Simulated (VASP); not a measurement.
# SbPd (P6_3/mmc) in VASP: notebook

SbPd is run at these levels: r2SCAN, PBEsol, PBEsol+D3(BJ); tasks: single point, relaxation of cell and atoms.

Program: VASP 6.6.1. These are calculated values, not measurements. Logs are shortened: lines on timing, memory, paths and dates and some standing lists are left out, and cuts for length are marked.

### 1 The cell of the first run

Symmetry: P6_3/mmc, No. 194, hexagonal system. Conventional cell: a = 4.098 Å, b = 4.098 Å, c = 5.650 Å, α = 90.00°, β = 90.00°, γ = 120.00°. Within 3.7 Å of Sb (site symmetry -6m2) lie 6 Pd at 2.76 Å and 6 Sb at 3.69 Å. Pd (site symmetry -3m) has 6 Sb at 2.76 Å and 2 Pd at 2.83 Å within 3.6 Å.

### 2 Single point, r2SCAN

POSCAR

```
SbPd
1.0
    4.0982782085      0.0000000000      0.0000000000
   -2.0491391043      3.5492130404      0.0000000000
    0.0000000000      0.0000000000      5.6502904611
Sb Pd
2 2
Direct
    0.3333333333      0.6666666667      0.2500000000
    0.6666666667      0.3333333333      0.7500000000
    0.0000000000      0.0000000000      0.0000000000
    0.0000000000      0.0000000000      0.5000000000
```

INCAR.step1

```
ALGO = Normal ; EDIFF = 1E-4
ENCUT = 520 ; GGA = PE
ISMEAR = 1 ; LASPH = T
LCHARG = F ; LREAL = F
LWAVE = T ; NBANDS = 23
NELM = 60 ; PREC = Accurate
SIGMA = 0.3
```

INCAR.step2

```
ALGO = Normal ; EDIFF = 1E-6
ENCUT = 520 ; ISIF = 2
ISMEAR = 1 ; ISTART = 1
LASPH = T ; LCHARG = T
LELF = T ; LMIXTAU = T
LREAL = F ; LVHAR = T
LWAVE = F ; METAGGA = R2SCAN
NBANDS = 23 ; NELM = 60
PREC = Accurate ; SIGMA = 0.3
```

KPOINTS

```
k-points
0
Gamma
  4 4 3
```

Potentials or basis: VASP PAW PBE potentials, release 64 (Sb, Pd).

Launch:

```
> cat potpaw_PBE.64/Sb/POTCAR potpaw_PBE.64/Pd/POTCAR > POTCAR
> cp INCAR.step1 INCAR
> mpirun -np 1 vasp_std > vasp.out
> cp INCAR.step2 INCAR
> mpirun -np 1 vasp_std > vasp.out
```

OUTCAR:

```text
EDIFF = 1E-6
   ENCUT = 520
   ISIF = 2
   ISMEAR = 1
   ISTART = 1
   LASPH = T
   LREAL = F
   METAGGA = R2SCAN
   NELM = 60
   PREC = Accurate

 ion  position               nearest neighbor table
   1  0.333  0.667  0.250-   3 2.76   4 2.76   3 2.76   4 2.76   3 2.76   4 2.76   2 3.69   2 3.69
                             2 3.69   2 3.69   2 3.69   2 3.69
   2  0.667  0.333  0.750-   3 2.76   4 2.76   3 2.76   4 2.76   3 2.76   4 2.76   1 3.69   1 3.69
                             1 3.69   1 3.69   1 3.69   1 3.69
   3  0.000  0.000  0.000-   1 2.76   2 2.76   2 2.76   1 2.76   2 2.76   1 2.76   4 2.83   4 2.83

   4  0.000  0.000  0.500-   1 2.76   2 2.76   2 2.76   1 2.76   2 2.76   1 2.76   3 2.83   3 2.83

  LATTYP: Found a hexagonal cell.
 ALAT       =     4.0982782085
 C/A-ratio  =     1.3786986080

  Lattice vectors:

 A1 = (   4.0982782085,   0.0000000000,   0.0000000000)
 A2 = (  -2.0491391043,   3.5492130404,   0.0000000000)
 A3 = (   0.0000000000,   0.0000000000,   5.6502904611)

Analysis of symmetry for initial positions (statically):
=====================================================================
 Subroutine PRICEL returns:
 Original cell was already a primitive cell.

 Routine SETGRP: Setting up the symmetry group for a
 hexagonal supercell.

 Subroutine GETGRP returns: Found 24 space group operations
 (whereof 12 operations were pure point group operations)
 out of a pool of 24 trial point group operations.

The static configuration has the point symmetry D_3d.
 The point group associated with its full space group is D_6h.

Analysis of symmetry for dynamics (positions and initial velocities):
=====================================================================
 Subroutine PRICEL returns:
 Original cell was already a primitive cell.

 Routine SETGRP: Setting up the symmetry group for a
 hexagonal supercell.

 Subroutine GETGRP returns: Found 24 space group operations
 (whereof 12 operations were pure point group operations)
 out of a pool of 24 trial point group operations.

The dynamic configuration has the point symmetry D_3d.
 The point group associated with its full space group is D_6h.

 Subroutine INISYM returns: Found 24 space group operations
 (whereof 12 operations are pure point group operations),
 and found     1 'primitive' translations

----------------------------------------------------------------------------------------

                                     Primitive cell

  volume of cell :      82.1872

  direct lattice vectors                    reciprocal lattice vectors
     4.098278209  0.000000000  0.000000000     0.244004909  0.140876300  0.000000000
    -2.049139104  3.549213040  0.000000000     0.000000000  0.281752599  0.000000000
     0.000000000  0.000000000  5.650290461     0.000000000  0.000000000  0.176982052

  length of vectors
     4.098278209  4.098278209  5.650290461     0.281752599  0.281752599  0.176982052

  position of ions in fractional coordinates (direct lattice)
     0.333333333  0.666666667  0.250000000
     0.666666667  0.333333333  0.750000000
     0.000000000  0.000000000  0.000000000
     0.000000000  0.000000000  0.500000000

  ion indices of the primitive-cell ions
   primitive index   ion index
                 1           1
                 2           2
                 3           3
                 4           4

----------------------------------------------------------------------------------------

 KPOINTS: k-points

Automatic generation of k-mesh.
 Grid dimensions read from file:
 generate k-points for:    4    4    3

 Generating k-lattice:

  Cartesian coordinates                     Fractional coordinates (reciprocal lattice)
     0.061001227  0.035219075  0.000000000     0.250000000  0.000000000  0.000000000
     0.000000000  0.070438150  0.000000000     0.000000000  0.250000000  0.000000000
     0.000000000  0.000000000  0.058994017     0.000000000  0.000000000  0.333333333

  Length of vectors
     0.070438150  0.070438150  0.058994017

  Shift w.r.t. Gamma in fractional coordinates (k-lattice)
     0.000000000  0.000000000  0.000000000

 Subroutine IBZKPT returns following result:
 ===========================================

 Found      8 irreducible k-points:

 Following reciprocal coordinates:
            Coordinates               Weight
  0.000000  0.000000  0.000000      1.000000
  0.250000 -0.000000  0.000000      6.000000
  0.500000 -0.000000  0.000000      3.000000
  0.250000  0.250000  0.000000      6.000000
  0.000000  0.000000  0.333333      2.000000
  0.250000 -0.000000  0.333333     12.000000
  0.500000 -0.000000  0.333333      6.000000
  0.250000  0.250000  0.333333     12.000000
   k-points           NKPTS =      8   k-points in BZ     NKDIM =      8   number of bands    NBANDS=     23
   number of dos      NEDOS =    301   number of ions     NIONS =      4
   total plane-waves  NPLWV =  37800
   dimension x,y,z NGX =    30 NGY =   30 NGZ =   42
   dimension x,y,z NGXF=    60 NGYF=   60 NGZF=   84
   ions per type =               2   2
   NGX,Y,Z   is equivalent  to a cutoff of  12.17, 12.17, 12.36 a.u.
   NGXF,Y,Z  is equivalent  to a cutoff of  24.34, 24.34, 24.71 a.u.
 SYSTEM =  unknown system
   PREC   = accura    normal or accurate (medium, high low for compatibility)
   ISTART =      1    job   : 0-new  1-cont  2-samecut
   ICHARG =      0    charge: 1-file 2-atom 10-const
   ISPIN  =      1    spin polarized calculation?
   LNONCOLLINEAR =      F non collinear calculations
   LSORBIT =      F    spin-orbit coupling
   LASPH  =      T    aspherical Exc in radial PAW
   ENCUT  =  520.0 eV  38.22 Ry    6.18 a.u.   7.62  7.62 10.51*2*pi/ulx,y,z
   NELM   =     60;   NELMIN=  2; NELMDL=  0     # of ELM steps
   EDIFF  = 0.1E-05   stopping-criterion for ELM
   LREAL  =      F    real-space projection
   EDIFFG = 0.1E-04   stopping-criterion for IOM
   NSW    =      0    number of steps for IOM
   IBRION =     -1    ionic relax: 0-MD 1-quasi-New 2-CG
   NFREE  =      0    steps in history (QN), initial steepest desc. (CG)
   ISIF   =      2    stress and relaxation
   ISYM   =      2    0-nonsym 1-usesym 2-fastsym
   POTIM  = 0.5000    time-step for ionic-motion
   TEBEG  =    0.0;   TEEND  =   0.0 temperature during run
   PSTRESS=    0.0 pullay stress
   NELECT =      30.0000    total number of electrons
   NUPDOWN=      -1.0000    fix difference up-down
   EMIN   =  10.00;   EMAX   =-10.00  energy-range for DOS
   EFERMI =   0.00;   METHOD = LEGACY
   ISMEAR =     1;   SIGMA  =   0.30  broadening in eV -4-tet -1-fermi 0-gaus
   EFERMI_NEDOS =   21; number of points for ismear=-14 and -15
   IALGO  =     38    algorithm
   IMIX   =      4    mixing-type and parameters
     AMIX     =   0.40;   BMIX     =  1.00
     AMIX_MAG =   1.60;   BMIX_MAG =  1.00
  volume/ion in A,a.u.               =      20.55       138.66
  Fermi-wavevector in a.u.,A,eV,Ry     =   1.169986  2.210952 18.624554  1.368866
  Thomas-Fermi vector in A             =   2.306451
   LORBIT       =      0    0 simple, 1 ext, 2 COOP (PROOUT), +10 PAW based schemes
   METAGGA = R2SCAN    functional components
   LHFCALC =     F    Hartree Fock is set to
   AEXX    =    0.0000 exact exchange contribution
   IVDW    =     0    specifies the selected vdW correction
   LEPSILON=     F    determine dielectric tensor
   LRPA    =     F    only Hartree local field effects (RPA)
 non-spin polarized calculation
 Methfessel and Paxton  Order N= 1 SIGMA  =   0.30
  energy-cutoff  :      520.00
  volume of cell :       82.19
 maximum number of plane-waves:      2235
   NGX = 15   NGY = 15   NGZ = 21

 number of electron      29.9999996 magnetization

 Free energy of the ion-electron system (eV)
  ---------------------------------------------------
  ext. energy  EPLUGINS =         0.00000000
  ---------------------------------------------------
  free energy    TOTEN  =       -99.07357700 eV

  energy without entropy =      -99.07027221  energy(sigma->0) =      -99.07247541

 E-fermi :   9.1566     XC(G=0): -11.9515

 val. band max:        9.0004088342   @ k =   0.0000   0.0000   0.0000
 cond. band min:       9.2272972082   @ k =   0.2500  -0.0000   0.3333
 fundamental gap:      0.2268883740
 Fermi energy:         9.1566382475

 k-point     1 :       0.0000    0.0000    0.0000
  band No.  band energies     occupation
      1      -3.2571      2.00000
      2       0.1678      2.00000
      3       2.8805      2.00000
      4       3.8376      2.00000
      5       3.8376      2.00000
      6       4.3941      2.00000
[... 15 lines left out ...]
     22      15.5074      0.00000
     23      18.2242      0.00000

 k-point     2 :       0.2500   -0.0000    0.0000
  band No.  band energies     occupation
      1      -2.5466      2.00000
      2      -0.2031      2.00000
      3       3.7123      2.00000
      4       3.9777      2.00000
      5       4.1218      2.00000
      6       4.5131      2.00000
[... 15 lines left out ...]
     22      16.1336      0.00000
     23      16.9608      0.00000

 k-point     3 :       0.5000   -0.0000    0.0000
  band No.  band energies     occupation
      1      -1.0435      2.00000
      2      -1.0010      2.00000
      3       2.7428      2.00000
      4       3.9760      2.00000
      5       4.4648      2.00000
      6       4.5073      2.00000
[... 15 lines left out ...]
     22      15.6276      0.00000
     23      20.1196      0.00000

 k-point     4 :       0.2500    0.2500    0.0000
  band No.  band energies     occupation
      1      -1.4069      2.00000
      2      -0.5851      2.00000
      3       3.2473      2.00000
      4       3.9263      2.00000
      5       3.9961      2.00000
      6       4.8437      2.00000
[... 15 lines left out ...]
     22      17.8049      0.00000
     23      18.7177      0.00000

 k-point     5 :       0.0000    0.0000    0.3333
  band No.  band energies     occupation
      1      -2.7323      2.00000
      2      -1.2665      2.00000
      3       4.2237      2.00000
      4       4.2237      2.00000
      5       4.5207      2.00000
      6       4.8241      2.00000
[... 15 lines left out ...]
     22      15.9161      0.00000
     23      16.6610      0.00000

 k-point     6 :       0.2500   -0.0000    0.3333
  band No.  band energies     occupation
      1      -2.0957      2.00000
      2      -0.9675      2.00000
      3       3.5640      2.00000
      4       4.1628      2.00000
      5       4.3300      2.00000
      6       4.8539      2.00000
[... 15 lines left out ...]
     22      17.2528      0.00000
     23      17.4360      0.00000

 k-point     7 :       0.5000   -0.0000    0.3333
  band No.  band energies     occupation
      1      -0.9518      2.00000
      2      -0.9217      2.00000
      3       2.9427      2.00000
      4       3.7053      2.00000
      5       4.3210      2.00000
      6       4.8450      2.00000
[... 15 lines left out ...]
     22      17.4896      0.00000
     23      17.9449      0.00000

 k-point     8 :       0.2500    0.2500    0.3333
  band No.  band energies     occupation
      1      -1.1657      2.00000
      2      -0.7416      2.00000
      3       3.4581      2.00000
      4       3.7238      2.00000
      5       4.2859      2.00000
      6       4.6303      2.00000
[... 15 lines left out ...]
     22      17.1489      0.00000
     23      17.3128      0.00000

------------------------ aborting loop because EDIFF is reached ----------------------------------------

  FORCE on cell =-STRESS in cart. coord.  units (eV):
  Direction    XX          YY          ZZ          XY          YZ          ZX
  --------------------------------------------------------------------------------------
  -------------------------------------------------------------------------------------
  Total       -0.0226141     -0.0226141      0.0182989      0.0000000     -0.0000000      0.0000000
  in kB       -0.4408456     -0.4408456      0.3567232      0.0000000     -0.0000000      0.0000000
  external PRESSURE =      -0.1749894 kB  Pullay stress =       0.0000000 kB

 VOLUME and BASIS-vectors are now :
 -----------------------------------------------------------------------------
  energy-cutoff  :      520.00
  volume of cell :       82.19
      direct lattice vectors                 reciprocal lattice vectors
     4.098278209  0.000000000  0.000000000     0.244004909  0.140876300  0.000000000
    -2.049139104  3.549213040  0.000000000     0.000000000  0.281752599  0.000000000
     0.000000000  0.000000000  5.650290461     0.000000000  0.000000000  0.176982052

 POSITION                                       TOTAL-FORCE (eV/Angst)
 -----------------------------------------------------------------------------------
     -0.00000      2.36614      1.41257         0.000000      0.000000      0.000000
      2.04914      1.18307      4.23772         0.000000     -0.000000      0.000000
      0.00000      0.00000      0.00000        -0.000000      0.000000      0.000000
      0.00000      0.00000      2.82515        -0.000000      0.000000      0.000000
 -----------------------------------------------------------------------------------
    total drift:                               -0.000000      0.000000     -0.000000

  FREE ENERGIE OF THE ION-ELECTRON SYSTEM (eV)
  ---------------------------------------------------
  free  energy   TOTEN  =       -99.0735770029 eV

  energy  without entropy=      -99.0702722123  energy(sigma->0) =      -99.07247541
```

Run time: 71 s. Hardware: 1 thread of AMD EPYC 7R43 (Zen 3), shared host; peak memory 0.17 GiB.

Results:

```yaml
Free_energy: -99.0736 eV
Pressure: 0.0 GPa
Band_gap_on_the_k_mesh: zero (bands 15 and 16 overlap by 2.31 eV)
```

Levels at points of the mesh, in eV from the Fermi level:
| k point | band 12 | band 13 | band 14 | band 15 | band 16 | band 17 | band 18 | band 19 |
| --- | --- | --- | --- | --- | --- | --- | --- | --- |
| (0.00, 0.00, 0.00) | -2.39 | -0.16 | 0.63 | 0.63 | 2.75 | 3.30 | 3.30 | 3.64 |
| (0.50, 0.00, 0.00) | -2.55 | -2.38 | -2.32 | -2.31 | -0.61 | 1.63 | 4.14 | 4.77 |

Caveat: the k points lie up to 0.44 Å⁻¹ apart, too coarse for converged energies and pressures of a metal; so wide a smearing shifts energies and pressures; the PAW data sets were made with another functional, which shifts forces and pressure a little; spin-orbit coupling is left out, which moves the levels of the heavy elements.

### 3 Relaxation of cell and atoms, PBEsol

This run uses another cell than the first one, of 20.10 Å³/atom.

INCAR

```
ALGO = Normal ; EDIFF = 1E-6
EDIFFG = -0.01 ; ENCUT = 600
GGA = PS ; IBRION = 2
ISIF = 3 ; ISMEAR = 1
LASPH = T ; LCHARG = F
LREAL = F ; LWAVE = F
NELM = 60 ; NSW = 100
PREC = Accurate ; SIGMA = 0.3
```

KPOINTS is that of step 2.

POSCAR

```
SbPd
1.0
    4.0753000000      0.0000000000      0.0000000000
   -2.0376500000      3.5293130000      0.0000000000
    0.0000000000      0.0000000000      5.5910000000
Sb Pd
2 2
Direct
    0.3333333333      0.6666666667      0.2500000000
    0.6666666667      0.3333333333      0.7500000000
    0.0000000000      0.0000000000      0.0000000000
    0.0000000000      0.0000000000      0.5000000000
```

Potentials or basis: VASP PAW PBE potentials, release 64 (Sb, Pd).

Launch:

```
> cat potpaw_PBE.64/Sb/POTCAR potpaw_PBE.64/Pd/POTCAR > POTCAR
> mpirun -np 1 vasp_std > vasp.out
```

Wall time 56 s (1 thread of AMD EPYC 7R43 (Zen 3), shared host); peak memory 0.2 GiB.

It converged, with:

* Free energy: -22.9159 eV
* Relaxed volume: 20.09 Å³/atom
* Relaxed cell: a = 4.086 Å, b = 4.086 Å, c = 5.557 Å, α = 90.00°, β = 90.00°, γ = 120.00°
* Space group after relaxing (to 0.1 Å): P6_3/mmc (No. 194)
* Energy gained by relaxing: 0.3 meV/atom
* Ionic steps: 5
* Pressure after relaxing: 0.0 GPa
* Band gap on the k mesh: zero (bands 15 and 16 overlap by 2.30 eV)

Step by step:
| step | energy change (eV) | largest force (eV/Å) | pressure (GPa) | volume (Å³) |
| --- | --- | --- | --- | --- |
| 1 | 0.0000 | 0.0000 | -0.17 | 80.42 |
| 2 | -0.0009 | 0.0000 | 0.24 | 80.17 |
| 3 | -0.0009 | 0.0000 | 0.28 | 80.14 |
| 4 | -0.0012 | 0.0000 | -0.06 | 80.42 |
| 5 | -0.0012 | 0.0000 | -0.01 | 80.35 |

Final structure:
```cif
data_structure
_symmetry_space_group_name_H-M 'P 1'
_symmetry_Int_Tables_number 1
_cell_length_a 4.0859
_cell_length_b 4.0859
_cell_length_c 5.5572
_cell_angle_alpha 90.000
_cell_angle_beta 90.000
_cell_angle_gamma 120.000
_cell_volume 80.35
loop_
_atom_site_label
_atom_site_type_symbol
_atom_site_fract_x
_atom_site_fract_y
_atom_site_fract_z
_atom_site_occupancy
Sb1 Sb 0.33333 0.66667 0.25000 1
Sb2 Sb 0.66667 0.33333 0.75000 1
Pd1 Pd 0.00000 0.00000 0.00000 1
Pd2 Pd 0.00000 0.00000 0.50000 1
```

Levels at points of the mesh, in eV from the Fermi level:
```tsv
k point	band 11	band 12	band 13	band 14	band 15	band 16	band 17	band 18	band 19
(0.00, 0.00, 0.00)	-2.27	-2.27	0.02	0.61	0.61	2.76	3.09	3.22	3.22
(0.50, 0.00, 0.00)	-2.84	-2.42	-2.31	-2.25	-2.23	-0.65	1.67	4.10	4.42
```

Caveat: the k points lie up to 0.44 Å⁻¹ apart in the final cell, too coarse for converged energies and pressures of a metal; so wide a smearing shifts energies and pressures; the PAW data sets were made with another functional, which shifts forces and pressure a little; spin-orbit coupling is left out, which moves the levels of the heavy elements.

(Part 1 of 2 ends here.)
